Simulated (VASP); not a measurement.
# GaAs (F-43m) in VASP: a series of runs, part 2 of 2

VASP 6.6.1.

**4. Xc static, LDA (VWN5) (k mesh = 7 x 7 x 7; last atom moved by 0.05 Å along a1+a2+a3)**

POSCAR.step1

```
GaAs
1.0
    0.0000000000      2.8548404342      2.8548404342
    2.8548404342      0.0000000000      2.8548404342
    2.8548404342      2.8548404342      0.0000000000
As Ga
1 1
Direct
    0.7500000000      0.7500000000      0.7500000000
    0.0000000000      0.0000000000      0.0000000000
```

POSCAR.step2

```
GaAs
1.0
    0.0000000000      2.8268500000      2.8268500000
    2.8268500000      0.0000000000      2.8268500000
    2.8268500000      2.8268500000      0.0000000000
As Ga
1 1
Direct
    0.7500000000      0.7500000000      0.7500000000
    0.0051059500      0.0051059500      0.0051059500
```

INCAR

```
SYSTEM = GaAs
PREC = Accurate
ENCUT = 520
EDIFF = 1E-7
ISMEAR = 0
SIGMA = 0.02
LREAL = .False.
LASPH = .True.
GGA_COMPAT = .False.
ALGO = Normal
NELM = 150
ISIF = 2
LWAVE = .False.
LCHARG = .False.
GGA = VW
NBANDS = 16
KPAR = 2
```

KPOINTS

```
Automatic mesh
0
Gamma
  7 7 7
  0 0 0
```

Potentials or basis: VASP PAW LDA potentials, release 64 (As, Ga_d).

Run with:

```sh
$ cat potpaw_LDA.64/As/POTCAR potpaw_LDA.64/Ga_d/POTCAR > POTCAR
$ cp POSCAR.step1 POSCAR
$ mpirun -np 2 vasp_std > vasp.out
$ rm WAVECAR CHG
$ cp POSCAR.step2 POSCAR
$ mpirun -np 2 vasp_std > vasp.out
```

OUTCAR:

```text
SYSTEM = GaAs
   PREC = Accurate
   ENCUT = 520
   EDIFF = 1E-7
   ISMEAR = 0
   LREAL = .False.
   LASPH = .True.
   NELM = 150
   ISIF = 2
   GGA = VW

 Found     44 irreducible k-points:

 Following reciprocal coordinates:
            Coordinates               Weight
  0.000000  0.000000  0.000000      1.000000
  0.142857  0.000000  0.000000      6.000000
  0.142857  0.142857  0.142857      2.000000
  0.285714  0.000000  0.000000      6.000000
  0.285714  0.285714  0.285714      2.000000
  0.428571  0.000000  0.000000      6.000000
   k-points           NKPTS =     44   k-points in BZ     NKDIM =     44   number of bands    NBANDS=     16
   number of dos      NEDOS =    301   number of ions     NIONS =      2
   total plane-waves  NPLWV =  27000
   dimension x,y,z NGX =    30 NGY =   30 NGZ =   30
   dimension x,y,z NGXF=    60 NGYF=   60 NGZF=   60
   ions per type =               1   1
   NGX,Y,Z   is equivalent  to a cutoff of  12.48, 12.48, 12.48 a.u.
   NGXF,Y,Z  is equivalent  to a cutoff of  24.95, 24.95, 24.95 a.u.
 SYSTEM =  GaAs
   PREC   = accura    normal or accurate (medium, high low for compatibility)
   ISTART =      0    job   : 0-new  1-cont  2-samecut
   ICHARG =      2    charge: 1-file 2-atom 10-const
   ISPIN  =      1    spin polarized calculation?
   LNONCOLLINEAR =      F non collinear calculations
   LSORBIT =      F    spin-orbit coupling
   LASPH  =      T    aspherical Exc in radial PAW
   ENCUT  =  520.0 eV  38.22 Ry    6.18 a.u.   7.43  7.43  7.43*2*pi/ulx,y,z
   NELM   =    150;   NELMIN=  2; NELMDL= -5     # of ELM steps
[... 59 lines left out ...]
 cond. band min:       4.0758649091   @ k =   0.0000   0.0000   0.0000
 fundamental gap:      0.1146641062
 Fermi energy:         4.0185336172

 k-point     1 :       0.0000    0.0000    0.0000
  band No.  band energies     occupation
      1     -11.1638      2.00000
      2     -11.1638      2.00000
      3     -11.1562      2.00000
      4     -11.0829      2.00000
      5     -11.0829      2.00000
      6      -8.9917      2.00000
[... 91 lines left out ...]
      3     -11.1382      2.00000
      4     -11.0804      2.00000
      5     -11.0794      2.00000
      6      -7.3627      2.00000
[... 8 lines left out ...]
     15      14.6565      0.00000
     16      14.8086      0.00000

 [... further k-points ...]
[... 5 lines left out ...]
  --------------------------------------------------------------------------------------
  -------------------------------------------------------------------------------------
  Total       -0.5003649     -0.5003649     -0.5003649     -0.1717962     -0.1717962     -0.1717962
  in kB      -17.7443100    -17.7443100    -17.7443100     -6.0923637     -6.0923637     -6.0923637
  external PRESSURE =     -17.7443100 kB  Pullay stress =       0.0000000 kB

 VOLUME and BASIS-vectors are now :
 -----------------------------------------------------------------------------
  energy-cutoff  :      520.00
  volume of cell :       45.18
      direct lattice vectors                 reciprocal lattice vectors
     0.000000000  2.826850000  2.826850000    -0.176875321  0.176875321  0.176875321
     2.826850000  0.000000000  2.826850000     0.176875321 -0.176875321  0.176875321
     2.826850000  2.826850000  0.000000000     0.176875321  0.176875321 -0.176875321

 POSITION                                       TOTAL-FORCE (eV/Angst)
 -----------------------------------------------------------------------------------
      4.24027      4.24027      4.24027         0.241008      0.241008      0.241008
      0.02887      0.02887      0.02887        -0.241008     -0.241008     -0.241008
 -----------------------------------------------------------------------------------
    total drift:                               -0.000068     -0.000068     -0.000068

  FREE ENERGIE OF THE ION-ELECTRON SYSTEM (eV)
  ---------------------------------------------------
  free  energy   TOTEN  =        -9.5159920041 eV

  energy  without entropy=       -9.5159919863  energy(sigma->0) =       -9.51599200
```

OUTCAR.step1:

```text
SYSTEM = GaAs
   PREC = Accurate
   ENCUT = 520
   EDIFF = 1E-7
   ISMEAR = 0
   LREAL = .False.
   LASPH = .True.
[... 232 lines left out ...]
      4.28226      4.28226      4.28226         0.000000     -0.000000     -0.000000
      0.00000      0.00000      0.00000        -0.000000      0.000000      0.000000
 -----------------------------------------------------------------------------------
    total drift:                               -0.000000     -0.000000     -0.000000

  FREE ENERGIE OF THE ION-ELECTRON SYSTEM (eV)
  ---------------------------------------------------
  free  energy   TOTEN  =        -9.5032558503 eV

  energy  without entropy=       -9.5032488438  energy(sigma->0) =       -9.50325235
```

OSZICAR.step1:

```text
N       E                     dE             d eps       ncg     rms          rms(c)
DAV:   1     0.845856898719E+02    0.84586E+02   -0.89740E+03   664   0.152E+03
DAV:   2    -0.267491882616E+01   -0.87261E+02   -0.83305E+02   712   0.324E+02
DAV:   3    -0.961354298031E+01   -0.69386E+01   -0.69119E+01   800   0.682E+01
DAV:   4    -0.972211261789E+01   -0.10857E+00   -0.10855E+00   744   0.933E+00
DAV:   5    -0.972374135642E+01   -0.16287E-02   -0.16287E-02   832   0.103E+00    0.279E+00
DAV:   6    -0.954505820736E+01    0.17868E+00   -0.20833E-01   992   0.717E+00    0.161E+00
DAV:   7    -0.950646400335E+01    0.38594E-01   -0.60517E-02   784   0.164E+00    0.504E-01
DAV:   8    -0.950326226445E+01    0.32017E-02   -0.86204E-03   792   0.986E-01    0.955E-02
DAV:   9    -0.950324403105E+01    0.18233E-04   -0.68275E-04   800   0.335E-01    0.386E-02
DAV:  10    -0.950325077118E+01   -0.67401E-05   -0.37545E-05   960   0.578E-02    0.200E-02
DAV:  11    -0.950325596595E+01   -0.51948E-05   -0.67043E-06   744   0.394E-02    0.222E-03
DAV:  12    -0.950325584725E+01    0.11870E-06   -0.46567E-07   784   0.982E-03    0.172E-03
DAV:  13    -0.950325585027E+01   -0.30191E-08   -0.76917E-08   576   0.213E-03
   1 F= -.95032559E+01 E0= -.95032523E+01  d E =-.700649E-05
```

It took 18 s on 2 MPI ranks of Intel Xeon 6975P-C (Granite Rapids), shared host; peak memory 0.15 GiB.

Results:

| Quantity | Value |
| --- | --- |
| Free energy | -9.5160 eV |
| Pressure | -1.8 GPa |
| Largest force | 0.417 eV/Å |
| Band gap on the k mesh | 0.11 eV, direct |

Forces in eV/Å, atoms in the order of the input:
```
As   0.241  0.241  0.241
Ga  -0.241 -0.241 -0.241
```

Stress tensor (GPa, compression positive):
```
-1.77 -0.61 -0.61
-0.61 -1.77 -0.61
-0.61 -0.61 -1.77
```

Caveat: an odd mesh through Γ misses points on the zone boundary, where band edges often lie.

**5. Xc static, LDA (VWN5) (k mesh = 9 x 9 x 9; last atom moved by 0.05 Å along a1+a2+a3)**

POSCAR.step1 is that of step 4.

POSCAR.step2 is that of step 4.

INCAR is that of step 4.

KPOINTS

```
Automatic mesh
0
Gamma
  9 9 9
  0 0 0
```

Potentials or basis: VASP PAW LDA potentials, release 64 (As, Ga_d).

Run with:

```sh
$ cat potpaw_LDA.64/As/POTCAR potpaw_LDA.64/Ga_d/POTCAR > POTCAR
$ cp POSCAR.step1 POSCAR
$ mpirun -np 2 vasp_std > vasp.out
$ rm WAVECAR CHG
$ cp POSCAR.step2 POSCAR
$ mpirun -np 2 vasp_std > vasp.out
```

OUTCAR:

```text
SYSTEM = GaAs
   PREC = Accurate
   ENCUT = 520
   EDIFF = 1E-7
   ISMEAR = 0
   LREAL = .False.
   LASPH = .True.
   NELM = 150
   ISIF = 2
   GGA = VW

 Found     85 irreducible k-points:

 Following reciprocal coordinates:
            Coordinates               Weight
  0.000000  0.000000  0.000000      1.000000
  0.111111  0.000000  0.000000      6.000000
  0.111111  0.111111  0.111111      2.000000
  0.222222  0.000000  0.000000      6.000000
  0.222222  0.222222  0.222222      2.000000
  0.333333  0.000000  0.000000      6.000000
   k-points           NKPTS =     85   k-points in BZ     NKDIM =     85   number of bands    NBANDS=     16
   number of dos      NEDOS =    301   number of ions     NIONS =      2
   total plane-waves  NPLWV =  27000
   dimension x,y,z NGX =    30 NGY =   30 NGZ =   30
   dimension x,y,z NGXF=    60 NGYF=   60 NGZF=   60
   ions per type =               1   1
   NGX,Y,Z   is equivalent  to a cutoff of  12.48, 12.48, 12.48 a.u.
   NGXF,Y,Z  is equivalent  to a cutoff of  24.95, 24.95, 24.95 a.u.
 SYSTEM =  GaAs
   PREC   = accura    normal or accurate (medium, high low for compatibility)
   ISTART =      0    job   : 0-new  1-cont  2-samecut
   ICHARG =      2    charge: 1-file 2-atom 10-const
   ISPIN  =      1    spin polarized calculation?
   LNONCOLLINEAR =      F non collinear calculations
   LSORBIT =      F    spin-orbit coupling
   LASPH  =      T    aspherical Exc in radial PAW
   ENCUT  =  520.0 eV  38.22 Ry    6.18 a.u.   7.43  7.43  7.43*2*pi/ulx,y,z
   NELM   =    150;   NELMIN=  2; NELMDL= -5     # of ELM steps
[... 59 lines left out ...]
 cond. band min:       4.0736683410   @ k =   0.0000   0.0000   0.0000
 fundamental gap:      0.1167047893
 Fermi energy:         4.0153175468

 k-point     1 :       0.0000    0.0000    0.0000
  band No.  band energies     occupation
      1     -11.1620      2.00000
      2     -11.1620      2.00000
      3     -11.1543      2.00000
      4     -11.0809      2.00000
      5     -11.0809      2.00000
      6      -8.9952      2.00000
[... 91 lines left out ...]
      3     -11.1389      2.00000
      4     -11.0799      2.00000
      5     -11.0792      2.00000
      6      -7.8454      2.00000
[... 8 lines left out ...]
     15      13.3442      0.00000
     16      13.4682      0.00000

 [... further k-points ...]
[... 5 lines left out ...]
  --------------------------------------------------------------------------------------
  -------------------------------------------------------------------------------------
  Total       -0.4929752     -0.4929752     -0.4929752     -0.1741803     -0.1741803     -0.1741803
  in kB      -17.4822519    -17.4822519    -17.4822519     -6.1769124     -6.1769124     -6.1769124
  external PRESSURE =     -17.4822519 kB  Pullay stress =       0.0000000 kB

 VOLUME and BASIS-vectors are now :
 -----------------------------------------------------------------------------
  energy-cutoff  :      520.00
  volume of cell :       45.18
      direct lattice vectors                 reciprocal lattice vectors
     0.000000000  2.826850000  2.826850000    -0.176875321  0.176875321  0.176875321
     2.826850000  0.000000000  2.826850000     0.176875321 -0.176875321  0.176875321
     2.826850000  2.826850000  0.000000000     0.176875321  0.176875321 -0.176875321

 POSITION                                       TOTAL-FORCE (eV/Angst)
 -----------------------------------------------------------------------------------
      4.24027      4.24027      4.24027         0.240617      0.240617      0.240617
      0.02887      0.02887      0.02887        -0.240617     -0.240617     -0.240617
 -----------------------------------------------------------------------------------
    total drift:                               -0.000068     -0.000068     -0.000068

  FREE ENERGIE OF THE ION-ELECTRON SYSTEM (eV)
  ---------------------------------------------------
  free  energy   TOTEN  =        -9.5255447209 eV

  energy  without entropy=       -9.5255447147  energy(sigma->0) =       -9.52554472
```

Wall time 32 s (2 MPI ranks of Intel Xeon 6975P-C (Granite Rapids), shared host); peak memory 0.18 GiB.

What came out:

| Property | Result |
| --- | --- |
| Free energy | -9.5255 eV |
| Pressure | -1.7 GPa |
| Largest force | 0.417 eV/Å |
| Band gap on the k mesh | 0.12 eV, direct |

Forces in eV/Å, atoms in the order of the input:
```
As   0.241  0.241  0.241
Ga  -0.241 -0.241 -0.241
```

Caveat: an odd mesh through Γ misses points on the zone boundary, where band edges often lie.
